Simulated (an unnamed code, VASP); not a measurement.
**Cross-check of MgAu between VASP and the unnamed code**

Aim: how closely do two programs agree when they are given the same cell, functional and k mesh?

Main program and level: unnamed code; plane waves, with VASP 6.6.1 beside it; relaxation of cell and atoms at r2SCAN.

## Step 1: The structure

It takes space group Pm-3m (No. 221, cubic). Conventional cell: a = 3.270 Å, b = 3.270 Å, c = 3.270 Å, α = 90.00°, β = 90.00°, γ = 90.00°. Nearest to Mg lie 8 Au at 2.83 Å. Nearest to Au lie 8 Mg at 2.83 Å. Farther neighbours are not listed.

## Step 2: VASP: relaxation of cell and atoms, r2SCAN

The relaxed volume is the usual yardstick between codes: its relative difference is about their pressure difference at one cell divided by the bulk modulus.

Lines of VASP's logs that name or quote its potential files are left out.

INCAR

```
SYSTEM = MgAu
PREC = Accurate
ENCUT = 520
EDIFF = 1E-06
NELM = 100
ISMEAR = -1
SIGMA = 0.05
LREAL = .FALSE.
ALGO = Normal
METAGGA = R2SCAN
LASPH = .TRUE.
NBANDS = 12
LORBIT = 11
LWAVE = .FALSE.
LCHARG = .FALSE.
KPAR = 2
IBRION = 2
NSW = 60
ISIF = 3
EDIFFG = -0.01
```

POSCAR

```
MgAu
1.0
    3.2700000000      0.0000000000      0.0000000000
    0.0000000000      3.2700000000      0.0000000000
    0.0000000000      0.0000000000      3.2700000000
Mg Au
1 1
Direct
    0.5000000000      0.5000000000      0.5000000000
    0.0000000000      0.0000000000      0.0000000000
```

KPOINTS

```
Automatic mesh
0
Gamma
6 6 6
0 0 0
```

PAW data sets: Mg and Au (PBE family, release 64).

Started as:

```sh
> mpirun -np 2 vasp_std
```

Numbers of over 12 decimals in the logs are rounded to 6 here.

What it wrote:

```text
[banner, memory and clock lines left out]
running    2 mpi-ranks, on    1 nodes
 distrk:  each k-point on    1 cores,    2 groups
 distr:  one band on    1 cores,    1 groups

 POSCAR found type information on POSCAR MgAu
 POSCAR found :  2 types and       2 ions
|                                                                             |
|               ----> ADVICE to this user running VASP <----                  |
|                                                                             |
|     You enforced a specific xc type in the INCAR file but a different       |
|     [... a line on the potential file left out ...]
|     I HOPE YOU KNOW WHAT YOU ARE DOING!                                     |
|                                                                             |

 LDA part: xc-table for (None), standard interpolation
 POSCAR, INCAR and KPOINTS ok, starting setup
 FFT: planning ... GRIDC
 FFT: planning ... GRID_SOFT
 FFT: planning ... GRID
 WAVECAR not read
 entering main loop
       N       E                     dE             d eps       ncg     rms          rms(c)
DAV:   1     0.393031026563E+01    0.39303E+01   -0.59436E+03   496   0.929E+02
DAV:   2    -0.593469754481E+02   -0.63277E+02   -0.59602E+02   524   0.191E+02
DAV:   3    -0.603495353612E+02   -0.10026E+01   -0.99994E+00   584   0.239E+01
DAV:   4    -0.603542563351E+02   -0.47210E-02   -0.47206E-02   544   0.195E+00
DAV:   5    -0.603543136561E+02   -0.57321E-04   -0.57321E-04   584   0.222E-01    0.591E+00
DAV:   6    -0.559728404379E+02    0.43815E+01   -0.53506E+00   504   0.217E+01    0.392E+00
DAV:   7    -0.559547078312E+02    0.18133E-01   -0.15542E-01   492   0.358E+00    0.200E+00
DAV:   8    -0.559518931303E+02    0.28147E-02   -0.29932E-02   524   0.130E+00    0.258E-01
DAV:   9    -0.559506504750E+02    0.12427E-02   -0.90408E-03   532   0.920E-01    0.578E-02
DAV:  10    -0.559507235948E+02   -0.73120E-04   -0.14344E-04   528   0.112E-01    0.499E-02
DAV:  11    -0.559506960590E+02    0.27536E-04   -0.12197E-04   552   0.937E-02    0.397E-03
DAV:  12    -0.559506964589E+02   -0.39993E-06   -0.16908E-06   512   0.123E-02
   1 F= -.55950696E+02 E0= -.55947773E+02  d E =-.559507E+02
 curvature:   0.00 expect dE= 0.000E+00 dE for cont linesearch  0.000E+00
 trial: gam= 0.00000 g(F)=  0.000E+00 g(S)=  0.161E-04 ort = 0.000E+00 (trialstep = 0.100E+01)
 search vector abs. value=  0.161E-04
 reached required accuracy - stopping structural energy minimisation
```

Hardware: 2 MPI ranks of Intel Xeon Platinum 8488C (Sapphire Rapids), shared host.

OUTCAR, selected parts (step 2):

```text
ion  position               nearest neighbor table
   1  0.500  0.500  0.500-   2 2.83   2 2.83   2 2.83   2 2.83   2 2.83   2 2.83   2 2.83   2 2.83

  LATTYP: Found a simple cubic cell.
 ALAT       =     3.2700000000

 Subroutine GETGRP returns: Found 48 space group operations
 (whereof 48 operations were pure point group operations)

The static configuration has the point symmetry O_h .

 Found     20 irreducible k-points:

   k-points           NKPTS =     20   k-points in BZ     NKDIM =     20   number of bands    NBANDS=     12

   dimension x,y,z NGX =    24 NGY =   24 NGZ =   24
   dimension x,y,z NGXF=    48 NGYF=   48 NGZF=   48

   ENCUT  =  520.0 eV  38.22 Ry    6.18 a.u.   6.08  6.08  6.08*2*pi/ulx,y,z

   NELECT =      13.0000    total number of electrons

 k-points in reciprocal lattice and weights: Automatic mesh
   0.00000000  0.00000000  0.00000000       0.005
   0.16666667  0.00000000  0.00000000       0.028
   0.33333333  0.00000000  0.00000000       0.028
   0.50000000  0.00000000  0.00000000       0.014
   0.16666667  0.16666667  0.00000000       0.056
   0.33333333  0.16666667  0.00000000       0.111
   0.50000000  0.16666667  0.00000000       0.056
   0.33333333  0.33333333  0.00000000       0.056
   0.50000000  0.33333333  0.00000000       0.056
[...]
0.50000000  0.50000000  0.33333333       0.028
   0.50000000  0.50000000  0.50000000       0.005

 average (electrostatic) potential at core
       1 -38.2777       2 -72.9171

 E-fermi :   6.7519

 k-point     1 :       0.0000    0.0000    0.0000
  band No.  band energies     occupation
    ...
      2       0.6126      2.00000
      3       0.6126      2.00000
      4       2.4248      2.00000
      5       2.4248      2.00000
      6       2.4248      2.00000
      7      12.4242      0.00000
      8      12.4242      0.00000
      9      12.4242      0.00000
     10      16.0466      0.00000
     11      16.0466      0.00000
    ...

 k-point     2 :       0.1667    0.0000    0.0000
  band No.  band energies     occupation
    ...
      2       0.6842      2.00000
      3       0.8256      2.00000
      4       2.2275      2.00000
      5       2.2275      2.00000
      6       2.4471      2.00000
      7       9.6482      0.00000
      8      13.0313      0.00000
      9      13.0313      0.00000
     10      15.6841      0.00000
     11      17.0588      0.00000
    ...

 k-point     3 :       0.3333    0.0000    0.0000
  band No.  band energies     occupation
    ...
      3       1.4434      2.00000
      4       1.8687      2.00000
      5       1.8687      2.00000
      6       2.4921      2.00000
      7       6.1303      1.99999
      8      14.5066      0.00000
      9      14.5066      0.00000
     10      14.9725      0.00000
     11      17.9057      0.00000
     12      20.7361      0.00000

  Total        0.0149330      0.0149330      0.0149330      0.0000000      0.0000000      0.0000000
  in kB        0.6842509      0.6842509      0.6842509      0.0000000      0.0000000      0.0000000
  external PRESSURE =       0.6842509 kB  Pullay stress =       0.0000000 kB

  energy-cutoff  :      520.00
  volume of cell :       34.97
      direct lattice vectors                 reciprocal lattice vectors
     3.270000000  0.000000000  0.000000000     0.305810398  0.000000000  0.000000000
     0.000000000  3.270000000  0.000000000     0.000000000  0.305810398  0.000000000
     0.000000000  0.000000000  3.270000000     0.000000000  0.000000000  0.305810398

 POSITION                                       TOTAL-FORCE (eV/Angst)
 -----------------------------------------------------------------------------------
      1.63500      1.63500      1.63500         0.000000      0.000000      0.000000
      0.00000      0.00000      0.00000         0.000000      0.000000      0.000000
 -----------------------------------------------------------------------------------
    total drift:                                0.000000      0.000000      0.000000

  FREE ENERGIE OF THE ION-ELECTRON SYSTEM (eV)
  ---------------------------------------------------
  free  energy   TOTEN  =       -55.9506964589 eV

  energy  without entropy=      -55.9448490286  energy(sigma->0) =      -55.94777274

 reached required accuracy - stopping structural energy minimisation

 total charge
# of ion       s       p       d       tot
------------------------------------------
    1        0.168   0.147   0.029   0.344
    2        0.714   0.352   8.688   9.754
--------------------------------------------------
tot          0.882   0.499   8.717  10.098

[... 3 further parts left out ...]
```

CONTCAR:

```
MgAu
   1.00000000000000
     3.2700000000000000    0.0000000000000000    0.0000000000000000
     0.0000000000000000    3.2700000000000000    0.0000000000000000
     0.0000000000000000    0.0000000000000000    3.2700000000000000
  Mg              Au
     1     1
Direct
     0.5000000000000000    0.5000000000000000    0.5000000000000000
     0.0000000000000000    0.0000000000000000    0.0000000000000000
```

This run has no spin polarisation. Its electron count is odd, so without a moment it is a metal by construction. The k-mesh is coarse for a metal. The run keeps the 48 symmetry operations of its start, so it cannot find a distortion of lower symmetry.

## Step 3: unnamed code: relaxation of cell and atoms, r2SCAN

The unnamed code runs on its default PAW (the set named soft_2) files.

The same cell, functional, mesh and smearing now go to the unnamed code, which takes its cutoff from its data sets.

input.yaml

```yaml
crystal:
  lattice:
    - [3.27, 0.0, 0.0]
    - [0.0, 3.27, 0.0]
    - [0.0, 0.0, 3.27]
  atoms:
    - { symbol: Mg, position: [0.5, 0.5, 0.5] }
    - { symbol: Au, position: [0.0, 0.0, 0.0] }
hamiltonian:
  xc: r2scan
  pseudopotentials: { kind: paw }
kpoints:
  mp_grid: { grid: [6, 6, 6] }
scf:
  occupations: { method: fermi_dirac, width: 0.05 }
relax:
  f_tol: 0.01
  max_steps: 60
  cell: { stress_tol: 0.05 }
output:
  forces: true
  stress: true
```

Started as:

```sh
> dft run input.yaml --threads 4 --pin off --max-ram 9216MiB --backend cpu --events-out ev --progress --plain --runs-dir out
```

What it wrote:

```text
Engine: dft, x86_64-unknown-linux-gnu
Pseudopotentials: kind: paw
Pseudopotential: Mg, paw, valence charge 10, recommended cutoff 500 eV (meta_gga), Mg.paw
Pseudopotential: Au, paw, valence charge 19, recommended cutoff 500 eV (meta_gga), Au.paw
Functional definition: r2SCAN
  parameter k0 = 0.174
  parameter k1 = 0.065
  parameter a1 = 4.9479
  exchange = r2scan_x(k0 = k0, k1 = k1, a1 = a1)
  correlation = r2scan_c
Crystal: 2 atoms, lattice volume = 34.966 Å³
Basis set: ecut = 500 eV, 895 PW (Γ), exchange–correlation on 96×96×96 points (64 copies of the dense FFT grid, shifted against one another)
Bands: 19, of which v1, the nominal top of the filled ones, is band 15 counted from 1 (14 counted from 0)
Symmetry: 48 space group operations
Space group: Pm-3m (ITA 221), of the structure as read, at distance tolerance 3.3e-5 Å
k-points: 20 of 216
Non-local potential: Mg, projectors of the file, l = 0: 3, l = 1: 2, l = 2: 1
Non-local potential: Au, projectors of the file, l = 0: 3, l = 1: 2, l = 2: 2, l = 3: 1
PAW form: soft (Blöchl's): semilocal exchange-correlation on the pseudo side does not see the compensation charge
PAW frozen core: Mg, regenerated for the run's functional (the file was generated under x = pbe(κ = 0.804, μ = 0.219515), c = pbe(β = 0.066725))
PAW frozen core: Au, regenerated for the run's functional (the file was generated under x = pbe(κ = 0.804, μ = 0.219515), c = pbe(β = 0.066725))
PAW one-centre angular grid: Mg, 302 points (default); XC on 224 Gauss nodes
PAW one-centre angular grid: Au, 590 points (default); XC on 160 Gauss nodes
Initial density: superposition of atomic densities (neutral atoms: chi_scale 0, normalization atom), corrected by the library's trained network
Initial wavefunctions: pseudopotential atomic-orbital guess
Functional: x = r2scan, c = r2scan; τ floored in thin density (d = 2e-4 eV/Å³)
SCF iter   1: F=—  HF=-15091.074873 eV  |F-HF|=—  |Δ(HF+E_count)|=         —  Δρ=1.07e-2  dr2=4.73e-2  dr2_τ=1.29e-2  ethr=1.77e-3  ⟨swp⟩=5.2  Hψ=1652  notcnv=0
preconditioner: auto → none  [insulator: Δε(μ)=0.232 eV  Ē_g=11.645 eV  σ=0.050 eV  W_gap=0.64  n_scr=6 (ndim 8)  ℏωp=22.6 eV  f_vac=0.000  D(μ)=0.63/eV (n_scr^D=0)  ε∞_Penn≈4.8]
SCF iter   2: F=—  HF=-15091.093559 eV  |F-HF|=—  |Δ(HF+E_count)|=   1.87e-2  Δρ=6.19e-3  dr2=1.12e-2  dr2_τ=3.60e-3  ethr=1.63e-4  ⟨swp⟩=2.6  Hψ=835  notcnv=0  defer=7
SCF iter   3: F=—  HF=-15091.091243 eV  |F-HF|=—  |Δ(HF+E_count)|=   2.32e-3  Δρ=1.87e-3  dr2=8.96e-4  dr2_τ=4.39e-5  ethr=3.88e-5  ⟨swp⟩=2.0  Hψ=572  notcnv=0  defer=7
SCF iter   4: F=—  HF=-15091.091369 eV  |F-HF|=—  |Δ(HF+E_count)|=   1.26e-4  Δρ=3.76e-4  dr2=4.21e-5  dr2_τ=6.26e-6  ethr=3.09e-6  ⟨swp⟩=2.4  Hψ=573  notcnv=0  defer=7
SCF iter   5: F=—  HF=-15091.091358 eV  |F-HF|=—  |Δ(HF+E_count)|=   1.09e-5  Δρ=1.07e-4  dr2=3.08e-6  dr2_τ=1.95e-7  ethr=1.45e-7  ⟨swp⟩=2.1  Hψ=509  notcnv=0  defer=7
SCF iter   6: F=-15091.091360 eV  HF=-15091.091360 eV  |F-HF|=1.29e-8  |Δ(HF+E_count)|=   1.47e-6  Δρ=1.10e-5  dr2=4.64e-8  dr2_τ=4.12e-9  ethr=3.45e-10  ⟨swp⟩=3.1  Hψ=1612  notcnv=0
SCF 1 converged in 6 iterations: F = -15091.091360 eV  dr2 = 4.64e-8
  greatest PAW one-centre occupation: 1.003 electrons in one spin orbital (limit 2), on the Au atom at site 1 (counted from 0), in its partial waves of l = 0
relax step   1: F+E_penalty+E_count = -15091.09135991 eV  Δ(F+E_penalty+E_count) = +0.000e0 eV  max|allowed force component| = 3.550e-29 eV/Å  Δτ_max = 0.0000 Å  P = +0.497 GPa  Ω = 34.966 Å³  (6 SCF iters, dr2 threshold 1.00e-7 eV, accepted)
[...]
relax step   2: F+E_penalty+E_count = -15091.09137967 eV  Δ(F+E_penalty+E_count) = -1.975e-5 eV  max|allowed force component| = 1.762e-29 eV/Å  Δτ_max = 0.0000 Å  P = -0.369 GPa  Ω = 35.298 Å³  energy of the carried Pulay correction = -1.038e-4 eV  (5 SCF iters, dr2 threshold 2.00e-7 eV, accepted)
[...]
relax step   3: F+E_penalty+E_count = -15091.09159040 eV  Δ(F+E_penalty+E_count) = -2.107e-4 eV  max|allowed force component| = 3.254e-30 eV/Å  Δτ_max = 0.0000 Å  P = -0.004 GPa  Ω = 35.155 Å³  energy of the carried Pulay correction = -5.945e-5 eV  (5 SCF iters, dr2 threshold 2.00e-7 eV, accepted)
[...]
relax step   4: F+E_penalty+E_count = -15091.09164145 eV  Δ(F+E_penalty+E_count) = -5.105e-5 eV  max|allowed force component| = 4.602e-30 eV/Å  Δτ_max = 0.0000 Å  P = -0.003 GPa  Ω = 35.155 Å³  stress off target by 3.44e-3 GPa  SCF on the basis re-selected at this cell (its energy is not comparable with the rows above)  (4 SCF iters)
basis re-selected at this cell: Δ(F+E_penalty+E_count) = -5.105e-5 eV, ΔP = +0.000 GPa vs the last step (what re-selecting the basis moved, of the pressure what is left beyond the Pulay correction that the steps carried, after the strain that the cell walked since its last selection, with what the two solves' SCF thresholds leave and, on support functions, any second-order correction that the steps lacked; it is no m [...]
SCF converged after 4 iterations
Free energy (F): -15091.091641 eV
Harris-Foulkes:  -15091.091641 eV  (|F-HF|=2.18e-11)
Internal energy: -15091.085811 eV  (E = F + TS)
E sigma→0 (E₀):  -15091.088726 eV
Entropy (-TS):   -0.005831 eV (-2.915 meV/atom)
Fermi energy:    14.068930 eV
--- Per-component energies (eV) ---
  E_band       = -649.234964
  E_kinetic    = 681.568043
  E_local      = -3490.262343  (includes V_loc(G=0)·N_el)
  E_nonlocal   = 168.479676
  E_hartree    = 1366.505931
  E_xc         = -246.606908
  E_vxc        = -349.535184  (∫ρ·V_xc dr)
  E_paw        = -10026.087194  (= ΣΔE_a)
  E_vpaw       = -417.087457  (= ΣTr[D̂ρ^β])
  E_aug_tail   = 0.000722  (compensation charges beyond the density's cutoff)
  E_vtau       = 24.589804  (kinetic-family band-sum trace: ∫τ·v_τ [+ j·A + Jᵃ·Aᵃ] dr)
  E_ewald      = -3544.481206
  E_core_change = -0.202532  (= ΣΔE_core)
  E_smearing   = -0.005831  (= −TS)
  E_closure    = -0.000000  (closes the sum)
  Σ components = -15091.091641   (vs F -15091.091641, Δ=0.00e0)
--- Forces (eV/Å), atoms counted from 1 ---
  atom   1  Mg     0.00000000    -0.00000000    -0.00000000
  atom   2  Au    -0.00000000     0.00000000    -0.00000000
  max |Σ_I F_I| component: 9.73e-30 eV/Å
--- Stress (GPa, compression-positive) ---
       -0.003443      -0.000000      -0.000000
       -0.000000      -0.003443       0.000000
       -0.000000       0.000000      -0.003443
  P = ⅓ Tr σ = -0.0034 GPa (-0.034 kbar)
--- Relaxed structure (3 steps of the walk, 3 accepted, 1 SCFs on fresh bases) ---
  F+E_penalty+E_count = -15091.09164145 eV   max|allowed force component| = 4.602e-30 eV/Å   (the final SCF, on the basis selected at the relaxed cell)
  cell:  # Å, volume = 35.1554 Å³
    - [3.275901, 0, 0]
    - [0, 3.275901, 0.0]
    - [0, 0.0, 3.275901]
  atoms:
    - { symbol: Mg, position: [0.5, 0.5, 0.5] }
    - { symbol: Au, position: [0, 0, 0] }
```

The job ended after 2.1 s (4 threads of AMD EPYC 7B13 (Zen 3), shared host; peak memory 0.4 GiB; 6.1 s of CPU time).

## Step 4: Differences

Known differences besides the potentials themselves: VASP keeps PBE cores, the unnamed code makes them for the functional; both relaxations stop at a tolerance, which leaves soft axes loose, and VASP keeps its plane-wave basis; the data sets hold 29 valence electrons in the unnamed code (default PAW (the set named soft_2) files) and 13 in VASP; the cutoff is 500 eV in the unnamed code and 520 eV in VASP; the unnamed code adds a Pulay correction to the stress that steers its cell, VASP none. Total energies have different zeros and are not compared.

Compared:

```tsv
quantity	unnamed code	VASP	difference
volume (Å³)	35.16	34.97	+0.54 %
edge a after relaxation, in the typed setting (Å)	3.276	3.270	+0.18 %
```

The walks stopped with 0.00 GPa left in the unnamed code and 0.07 GPa in VASP; each walk ends within a tolerance, so the volume difference is uncertain by about these residues over the bulk modulus, most in soft cells.

## Step 5: Summary of results

| Item | Value |
| --- | --- |
| difference in volume (relaxation of cell and atoms, r2SCAN) | 0.54 % |

What this shows: The difference in volume is 0.54 % (relaxation of cell and atoms, r2SCAN), within the 1.2 % picked in this series as the mark of a large difference, as far as the stopping tolerances let one tell. How closely two codes agree says nothing of how well the functional describes the real material.

[Lines on the potential files, build, host, timing and source positions are cut from VASP's logs without a mark.]

[Logs are printed without paths, hosts, clocks, repeated set-up lines and the standing remarks that a program may print on its own settings, such as how far it seeks lower states.]

[Hosts, paths, dates, database ids (printed as entryN), source tags and the programs' standing remarks are cut or masked in the printed files.]
